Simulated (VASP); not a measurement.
# CoRh2O4: structure and properties in VASP

Wanted: the relaxed cell of CoRh2O4 and its properties. The steps: full relaxation (r2SCAN), density, ELF and potential (r2SCAN), bands along the symmetry lines (r2SCAN), total and projected DOS (r2SCAN), volume scan with r2SCAN, fit for r2SCAN, independent-particle dielectric function (r2SCAN) and relaxing the atoms (r2SCAN), changed input. The start is a computed cell from the Materials Project.

Method: r2SCAN, spin-polarised from a ferromagnetic start; plane waves and PAW (Co, Rh_pv, O), in VASP 6.6.1.

**Measured values to reproduce.**

For CoRh2O4, cubic spinel (loose polycrystalline powder, 4 K), “Spin order and dynamics in the diamond-lattice Heisenberg antiferromagnets CuRh2O4 and CoRh2O4” (2017, arxiv:1706.05881) gives, by neutron powder diffraction, magnetic Rietveld: moment of Co (ordered moment per Co) 3.11 ± 0.05 μB [refined composition is Co1.1Rh1.9O4, slightly Co-rich].

### Step 1. Set-up

Before any relaxation, the start is as follows. The structure is cubic, space group Fd-3m (No. 227). Conventional cell: a = 8.504 Å, b = 8.504 Å, c = 8.504 Å, α = 90.00°, β = 90.00°, γ = 90.00°. Nearest to Co lie 4 O at 1.97 Å. Nearest to Rh lie 6 O at 2.05 Å. Nearest to O lie 1 Co at 1.97 Å and 3 Rh at 2.05 Å. Farther neighbours and most contacts between anions are not listed.

Coordinates:

```cif
data_structure
_symmetry_space_group_name_H-M 'Fd-3m:1'
_symmetry_Int_Tables_number 227
_cell_length_a 8.5036
_cell_length_b 8.5036
_cell_length_c 8.5036
_cell_angle_alpha 90.000
_cell_angle_beta 90.000
_cell_angle_gamma 90.000
_cell_volume 614.90
loop_
_atom_site_label
_atom_site_type_symbol
_atom_site_symmetry_multiplicity
_atom_site_Wyckoff_symbol
_atom_site_fract_x
_atom_site_fract_y
_atom_site_fract_z
_atom_site_occupancy
Co1 Co 8 a 0.50000 0.00000 0.50000 1
Rh1 Rh 16 d 0.37500 0.87500 0.12500 1
O1 O 32 e 0.11614 0.38386 0.11614 1
```

### Step 2. Full relaxation (r2SCAN)

The start need not lie at this functional's minimum. ISIF = 3 frees volume, shape and positions, and EDIFFG sets the threshold on forces and stress at which the search stops. r2SCAN adds the kinetic-energy density, costs more than a GGA and is run with LASPH.

File INCAR:

```
SYSTEM = CoRh2O4
PREC = Accurate
ENCUT = 520
EDIFF = 1E-06
NELM = 100
ISMEAR = 0
SIGMA = 0.05
LREAL = .FALSE.
ALGO = Normal
METAGGA = R2SCAN
LASPH = .TRUE.
NBANDS = 89
ISPIN = 2
MAGMOM = 2 2 0.6 0.6 0.6 0.6 0 0 0 0 0 0 0 0
LMAXMIX = 4
LORBIT = 11
LWAVE = .FALSE.
LCHARG = .FALSE.
KPAR = 8
IBRION = 2
NSW = 60
ISIF = 3
EDIFFG = -0.01
```

File POSCAR:

```
CoRh2O4
1.0
    0.0000000000      4.2517911642      4.2517911642
    4.2517911642      0.0000000000      4.2517911642
    4.2517911642      4.2517911642      0.0000000000
Co Rh O
2 4 8
Direct
    0.5000000000      0.5000000000      0.5000000000
    0.7500000000      0.7500000000      0.7500000000
    0.1250000000      0.1250000000      0.6250000000
    0.1250000000      0.1250000000      0.1250000000
    0.1250000000      0.6250000000      0.1250000000
    0.6250000000      0.1250000000      0.1250000000
    0.8838629600      0.3484111100      0.8838629600
    0.8838629600      0.8838629600      0.8838629600
    0.8838629600      0.8838629600      0.3484111100
    0.3661370400      0.3661370300      0.9015889000
    0.3661370300      0.9015889000      0.3661370400
    0.3484111100      0.8838629600      0.8838629600
    0.3661370400      0.3661370300      0.3661370400
    0.9015889000      0.3661370400      0.3661370300
```

File KPOINTS:

```
Automatic mesh
0
Gamma
6 6 6
0 0 0
```

PAW data sets: Co, Rh_pv and O (PBE family, release 64).

Run with:

```bash
> mpirun -np 8 vasp_std
```

The program printed:

```text
[banner, memory and clock lines left out]
running    8 mpi-ranks, on    1 nodes
 distrk:  each k-point on    1 cores,    8 groups
 distr:  one band on    1 cores,    1 groups

 POSCAR found type information on POSCAR CoRhO
 POSCAR found :  3 types and      14 ions
|                                                                             |
|           W    W    AA    RRRRR   N    N  II  N    N   GGGG   !!!           |
|           W    W   A  A   R    R  NN   N  II  NN   N  G    G  !!!           |
|           W    W  A    A  R    R  N N  N  II  N N  N  G       !!!           |
|           W WW W  AAAAAA  RRRRR   N  N N  II  N  N N  G  GGG   !            |
|           WW  WW  A    A  R   R   N   NN  II  N   NN  G    G                |
|           W    W  A    A  R    R  N    N  II  N    N   GGGG   !!!           |
|                                                                             |
|     For optimal performance we recommend to set                             |
|       NCORE = 2 up to number-of-cores-per-socket                            |
|     NCORE specifies how many cores store one orbital (NPAR=cpu/NCORE).      |
|     This setting can greatly improve the performance of VASP for DFT.       |
|     The default, NCORE=1 might be grossly inefficient on modern             |
|     multi-core architectures or massively parallel machines. Do your        |
|     Unfortunately you need to use the default for GW and RPA                |
|     calculations (for HF NCORE is supported but not extensively tested      |
|     yet).                                                                   |
|                                                                             |

|                                                                             |
|               ----> ADVICE to this user running VASP <----                  |
|                                                                             |
|     You enforced a specific xc type in the INCAR file but a different       |
|     [... a line on the potential file left out ...]
|     I HOPE YOU KNOW WHAT YOU ARE DOING!                                     |
|                                                                             |

 LDA part: xc-table for (None), standard interpolation
 POSCAR, INCAR and KPOINTS ok, starting setup
 FFT: planning ... GRIDC
 FFT: planning ... GRID_SOFT
 FFT: planning ... GRID
 WAVECAR not read
 entering main loop
       N       E                     dE             d eps       ncg     rms          rms(c)
DAV:   1     0.157332312663E+04    0.15733E+04   -0.67029E+04  5760   0.164E+03
DAV:   2    -0.541508339566E+02   -0.16275E+04   -0.15047E+04  5824   0.503E+02
DAV:   3    -0.230830243883E+03   -0.17668E+03   -0.16220E+03  5971   0.171E+02
DAV:   4    -0.239254402449E+03   -0.84242E+01   -0.81987E+01  6536   0.396E+01
DAV:   5    -0.239443319554E+03   -0.18892E+00   -0.18847E+00  6702   0.637E+00    0.659E+01
DAV:   6    -0.261122539622E+03   -0.21679E+02   -0.21928E+02  7791   0.139E+02    0.122E+02
DAV:   7    -0.190961467882E+03    0.70161E+02   -0.95669E+01  7307   0.775E+01    0.428E+01
DAV:   8    -0.189039133111E+03    0.19223E+01   -0.34431E+01  7547   0.106E+02    0.512E+01
DAV:   9    -0.184714009661E+03    0.43251E+01   -0.10179E+01  7032   0.159E+01    0.281E+01
DAV:  10    -0.183847765347E+03    0.86624E+00   -0.70024E+00  7177   0.189E+01    0.846E+00
DAV:  11    -0.184817885813E+03   -0.97012E+00   -0.34063E+00  7914   0.800E+00    0.489E+00
DAV:  12    -0.185046929456E+03   -0.22904E+00   -0.21972E-01  7969   0.275E+00    0.329E+00
DAV:  13    -0.185158589837E+03   -0.11166E+00   -0.54285E-02  7771   0.206E+00    0.204E+00
DAV:  14    -0.185149680922E+03    0.89089E-02   -0.15442E-02  7614   0.126E+00    0.170E+00
DAV:  15    -0.185136407578E+03    0.13273E-01   -0.45775E-03  7875   0.978E-01    0.130E+00
DAV:  16    -0.185129939953E+03    0.64676E-02   -0.34112E-03  8346   0.655E-01    0.979E-01
DAV:  17    -0.185127503384E+03    0.24366E-02   -0.10661E-03  8638   0.287E-01    0.822E-01
DAV:  18    -0.185122224710E+03    0.52787E-02   -0.42959E-03  7712   0.981E-01    0.301E-01
DAV:  19    -0.185121716229E+03    0.50848E-03   -0.13798E-03  8181   0.261E-01    0.161E-01
DAV:  20    -0.185121606431E+03    0.10980E-03   -0.13875E-04  8151   0.850E-02    0.131E-01
DAV:  21    -0.185121432067E+03    0.17436E-03   -0.18872E-04  7860   0.230E-01    0.295E-02
DAV:  22    -0.185121432859E+03   -0.79249E-06   -0.66512E-05  7906   0.490E-02    0.783E-03
DAV:  23    -0.185121433367E+03   -0.50833E-06   -0.40862E-06  5955   0.115E-02
   1 F= -.18512143E+03 E0= -.18512143E+03  d E =-.185121E+03  mag=     5.9998
 curvature:   0.00 expect dE= 0.000E+00 dE for cont linesearch  0.000E+00
 trial: gam= 0.00000 g(F)=  0.490E-05 g(S)=  0.535E-03 ort = 0.000E+00 (trialstep = 0.100E+01)
 search vector abs. value=  0.540E-03
 bond charge predicted
       N       E                     dE             d eps       ncg     rms          rms(c)
DAV:   1    -0.185129423971E+03   -0.79911E-02   -0.16226E-01  6076   0.223E+00    0.733E-01
DAV:   2    -0.185122452383E+03    0.69716E-02   -0.21230E-02  6872   0.104E+00    0.316E-01
DAV:   3    -0.185121768987E+03    0.68340E-03   -0.36053E-03  7221   0.762E-01    0.254E-01
DAV:   4    -0.185121529667E+03    0.23932E-03   -0.87125E-04  7611   0.390E-01    0.135E-01
DAV:   5    -0.185121507477E+03    0.22190E-04   -0.13337E-04  7530   0.781E-02    0.766E-02
DAV:   6    -0.185121494268E+03    0.13209E-04   -0.29184E-05  8149   0.541E-02    0.211E-02
DAV:   7    -0.185121490632E+03    0.36355E-05   -0.10500E-05  6944   0.375E-02    0.104E-02
DAV:   8    -0.185121491806E+03   -0.11740E-05   -0.43224E-06  5408   0.815E-03    0.517E-03
DAV:   9    -0.185121492370E+03   -0.56391E-06   -0.47557E-07  3141   0.747E-03
   2 F= -.18512149E+03 E0= -.18512149E+03  d E =-.590029E-04  mag=     6.0000
[...]
3 F= -.18512161E+03 E0= -.18512161E+03  d E =-.175704E-03  mag=     6.0000
 curvature:  -0.23 expect dE=-0.227E-04 dE for cont linesearch -0.867E-05
 ZBRENT: interpolating
 opt :   0.4634  next Energy=  -185.121618 (dE=-0.185E-03)
 bond charge predicted
       N       E                     dE             d eps       ncg     rms          rms(c)
DAV:   1    -0.185121724893E+03   -0.11681E-03   -0.24010E-03  6070   0.273E-01    0.892E-02
DAV:   2    -0.185121612232E+03    0.11266E-03   -0.31297E-04  6712   0.122E-01    0.379E-02
DAV:   3    -0.185121604375E+03    0.78573E-05   -0.50223E-05  6989   0.878E-02    0.300E-02
DAV:   4    -0.185121602102E+03    0.22732E-05   -0.12842E-05  7389   0.475E-02    0.165E-02
DAV:   5    -0.185121603207E+03   -0.11052E-05   -0.15760E-06  3827   0.105E-02    0.917E-03
DAV:   6    -0.185121604438E+03   -0.12307E-05   -0.53281E-07  3769   0.540E-03    0.270E-03
DAV:   7    -0.185121604725E+03   -0.28765E-06   -0.37976E-07  2914   0.605E-03
   4 F= -.18512160E+03 E0= -.18512160E+03  d E =-.171358E-03  mag=     6.0000
 curvature:  -0.23 expect dE=-0.914E-05 dE for cont linesearch -0.760E-06
 trial: gam=-0.00492 g(F)=  0.379E-04 g(S)=  0.151E-05 ort = 0.421E-04 (trialstep = 0.893E+00)
 search vector abs. value=  0.390E-04
 reached required accuracy - stopping structural energy minimisation
```

It took 9.9 min on 8 MPI ranks of Intel Xeon 6975P-C (Granite Rapids), shared host; peak memory 5.5 GiB; 63 min of CPU time.

Lines that name or quote the potential files are left out of all logs, and their timing lines are given in words.

[end of part 1 of 8]

[Lines on the potential files, build, host, timing and source positions are cut from VASP's logs without a mark.]

[Logs are printed without paths, hosts, clocks, repeated set-up lines and the standing remarks that a program may print on its own settings, such as how far it seeks lower states.]

[Hosts, paths, dates, database ids (printed as entryN), source tags and the programs' standing remarks are cut or masked in the printed files.]

[A measured line is paired with the nearest computed mode of its activity, which favours agreement.]

[In band tables of VASP the shares of atoms and orbitals are scaled to a sum of 1 inside the atoms' spheres.]
